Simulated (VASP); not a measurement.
# SrNi2As2 (I4/mmm) in VASP: a series of runs, part 2 of 2

VASP 6.6.1.

## Step 5: Single point, PBEsol (16.61 Å³/atom)

This run uses another cell than the first one, of 16.61 Å³/atom.

The input, INCAR:

```
SYSTEM = SrNi2As2
PREC = Accurate
ENCUT = 520
EDIFF = 1E-6
ISMEAR = 0
SIGMA = 0.1
LREAL = .False.
LASPH = .True.
NELM = 80
ALGO = Fast
ISIF = 2
LWAVE = .False.
LCHARG = .False.
GGA = PS
NBANDS = 28
```

The input, KPOINTS:

```
Automatic mesh
0
Gamma
  12 12 12
  0 0 0
```

The input, POSCAR:

```
SrNi2As2
1.0
   -2.0409313157      2.0409313157      4.9851933260
    2.0409313157     -2.0409313157      4.9851933260
    2.0409313157      2.0409313157     -4.9851933260
Sr Ni As
1 2 2
Direct
    0.0000000000      0.0000000000      0.0000000000
    0.7500000000      0.2500000000      0.5000000000
    0.2500000000      0.7500000000      0.5000000000
    0.6358085475      0.6358085475      0.0000000000
    0.3641914525      0.3641914525      0.0000000000
```

Potentials or basis: VASP PAW PBE potentials, release 64 (Sr_sv, Ni, As).

On the command line:

```
$ cat potpaw_PBE.64/Sr_sv/POTCAR potpaw_PBE.64/Ni/POTCAR potpaw_PBE.64/As/POTCAR > POTCAR
$ mpirun -np 1 vasp_std > vasp.out
```

OUTCAR:

```text
SYSTEM = SrNi2As2
   PREC = Accurate
   ENCUT = 520
   EDIFF = 1E-6
   ISMEAR = 0
   LREAL = .False.
   LASPH = .True.
   NELM = 80
   ISIF = 2
   GGA = PS

 ion  position               nearest neighbor table
   1  0.000  0.000  0.000-   4 3.19   4 3.19   4 3.19   5 3.19   4 3.19   5 3.19   5 3.19   5 3.19
                             2 3.22   3 3.22   2 3.22   3 3.22   2 3.22   2 3.22   3 3.22   3 3.22
   2  0.750  0.250  0.500-   5 2.34   4 2.34   5 2.34   4 2.34   3 2.89   3 2.89   3 2.89   3 2.89
                             1 3.22   1 3.22   1 3.22   1 3.22
   3  0.250  0.750  0.500-   5 2.34   4 2.34   5 2.34   4 2.34   2 2.89   2 2.89   2 2.89   2 2.89
                             1 3.22   1 3.22   1 3.22   1 3.22
   4  0.636  0.636  0.000-   3 2.34   2 2.34   2 2.34   3 2.34   5 2.71   1 3.19   1 3.19   1 3.19
                             1 3.19   1 3.63
   5  0.364  0.364  0.000-   2 2.34   3 2.34   3 2.34   2 2.34   4 2.71   1 3.19   1 3.19   1 3.19
                             1 3.19   1 3.63

  LATTYP: Found a body centered tetragonal cell.
 ALAT       =     4.0818626314
 C/A-ratio  =     2.4426071018

  Lattice vectors:

 A1 = (  -2.0409313157,   2.0409313157,   4.9851933260)
 A2 = (   2.0409313157,  -2.0409313157,   4.9851933260)
[... 188 lines left out ...]
 fundamental gap:      0.0069476700
 Fermi energy:         6.7697871753

 k-point     1 :       0.0000    0.0000    0.0000
  band No.  band energies     occupation
      1     -27.8761      2.00000
      2     -10.0773      2.00000
      3      -9.9919      2.00000
      4      -9.9919      2.00000
      5      -6.5723      2.00000
      6      -3.5970      2.00000
[... 733 lines left out ...]
     27      12.4006      0.00000
     28      12.6231      0.00000

 [... further k-points ...]

------------------------ aborting loop because EDIFF is reached ----------------------------------------

  FORCE on cell =-STRESS in cart. coord.  units (eV):
  Direction    XX          YY          ZZ          XY          YZ          ZX
  --------------------------------------------------------------------------------------
  -------------------------------------------------------------------------------------
  Total        1.6599157      1.6599157      1.5907755      0.0000000     -0.0000000      0.0000000
  in kB       32.0182688     32.0182688     30.6846170      0.0000000     -0.0000000      0.0000000
  external PRESSURE =      31.5737182 kB  Pullay stress =       0.0000000 kB

 VOLUME and BASIS-vectors are now :
 -----------------------------------------------------------------------------
  energy-cutoff  :      520.00
  volume of cell :       83.06
      direct lattice vectors                 reciprocal lattice vectors
    -2.040931316  2.040931316  4.985193326     0.000000000  0.244986196  0.100297013
     2.040931316 -2.040931316  4.985193326     0.244986196  0.000000000  0.100297013
     2.040931316  2.040931316 -4.985193326     0.244986196  0.244986196  0.000000000

 POSITION                                       TOTAL-FORCE (eV/Angst)
 -----------------------------------------------------------------------------------
      0.00000      0.00000      0.00000         0.000000      0.000000     -0.000000
      0.00000      2.04093      2.49260         0.000000      0.000000      0.000000
      2.04093      0.00000      2.49260         0.000000      0.000000     -0.000000
      0.00000      0.00000      6.33926        -0.000000     -0.000000     -0.020010
      0.00000      0.00000      3.63113         0.000000      0.000000      0.020010
 -----------------------------------------------------------------------------------
    total drift:                                0.000000     -0.000000      0.000000

  FREE ENERGIE OF THE ION-ELECTRON SYSTEM (eV)
  ---------------------------------------------------
  free  energy   TOTEN  =       -27.8377380841 eV

  energy  without entropy=      -27.8249784815  energy(sigma->0) =      -27.83135828
```

OSZICAR:

```text
N       E                     dE             d eps       ncg     rms          rms(c)
DAV:   1     0.290986084419E+03    0.29099E+03   -0.18298E+04  9128   0.156E+03
DAV:   2    -0.599122081359E+01   -0.29698E+03   -0.28589E+03  9240   0.344E+02
DAV:   3    -0.296084333576E+02   -0.23617E+02   -0.23003E+02 10980   0.109E+02
[... 13 lines left out ...]
RMM:  17    -0.278377301132E+02   -0.10124E-04   -0.91072E-05 14246   0.298E-02    0.129E-02
RMM:  18    -0.278377356429E+02   -0.55297E-05   -0.43717E-05 13534   0.218E-02    0.177E-02
RMM:  19    -0.278377360654E+02   -0.42257E-06   -0.24016E-05 13738   0.223E-02    0.163E-02
RMM:  20    -0.278377377368E+02   -0.16714E-05   -0.11742E-05 11828   0.123E-02    0.207E-02
RMM:  21    -0.278377380841E+02   -0.34730E-06   -0.53645E-06  9670   0.849E-03
   1 F= -.27837738E+02 E0= -.27831358E+02  d E =-.127596E-01
```

It took 43 min on 1 thread of AMD EPYC, shared host; peak memory 0.58 GiB.

What came out:

```
Free energy            : -27.8377 eV
Pressure               : 3.2 GPa
Largest force          : 0.020 eV/Å
Band gap on the k mesh : zero (bands 20 and 21 overlap by 1.84 eV)
```

Forces in eV/Å, atoms in the order of the input:
```
Sr   0.000  0.000  0.000
Ni   0.000  0.000  0.000
Ni   0.000  0.000  0.000
As   0.000  0.000 -0.020
As   0.000  0.000  0.020
```

Levels at points of the mesh, in eV from the Fermi level:
```csv
k point,band 17,band 18,band 19,band 20,band 21,band 22,band 23,band 24
"(0.00, 0.00, 0.00)",-1.37,-1.37,-0.87,0.47,1.01,1.01,3.07,3.14
"(0.50, 0.00, 0.00)",-1.76,-1.38,-0.22,0.51,0.99,1.05,2.63,3.40
"(0.50, 0.50, 0.00)",-1.61,-1.38,-1.38,-0.73,-0.67,0.44,4.12,4.52
"(0.50, 0.50, 0.50)",-1.18,-0.87,0.23,0.64,0.85,2.16,2.16,2.17
```

Caveat: the cell stands under pressure; the PAW data sets were made with another functional, which shifts forces and pressure a little. Spin polarisation is off, so any magnetic state and its effect on volume and gap are missing.

## Step 6: Summary

| cell | further INCAR settings | gap on the mesh (eV) | pressure (GPa) | largest force (eV/Å) |
| --- | --- | --- | --- | --- |
| a = 5.556 Å, angles 138.2, 138.2, 60.6°, 5 atoms, atomic positions A | ALGO = Fast; EDIFF = 1e-07; NBANDS = 28 | none | 15.9 | 0.01 |
| a = 5.620 Å, angles 138.2, 138.2, 60.5°, 5 atoms, atomic positions B | ALGO = Fast; EDIFF = 1e-06; NBANDS = 28 | none | 10.7 | 0.01 |
| a = 5.688 Å, angles 138.3, 138.3, 60.4°, 5 atoms, atomic positions C | ALGO = Fast; EDIFF = 1e-06; NBANDS = 28 | none | 6.5 | 0.01 |
| a = 5.760 Å, angles 138.5, 138.5, 60.1°, 5 atoms, atomic positions D | ALGO = Fast; EDIFF = 1e-06; NBANDS = 28 | none | 3.2 | 0.02 |

Alike in all rows: task single point; level PBEsol; potentials or basis VASP PAW PBE potentials, release 64 (Sr_sv, Ni, As); no spin polarisation; k mesh 12 × 12 × 12; cutoff (eV) 520; smearing gaussian 0.1 eV.

Caveats: the cell stands under pressure; the PAW data sets were made with another functional, which shifts forces and pressure a little.

Total energies depend on the potentials used, so only differences within one code and one set of settings carry meaning.

The gap in the log of VASP goes by the Fermi energy; the results here count the filled bands.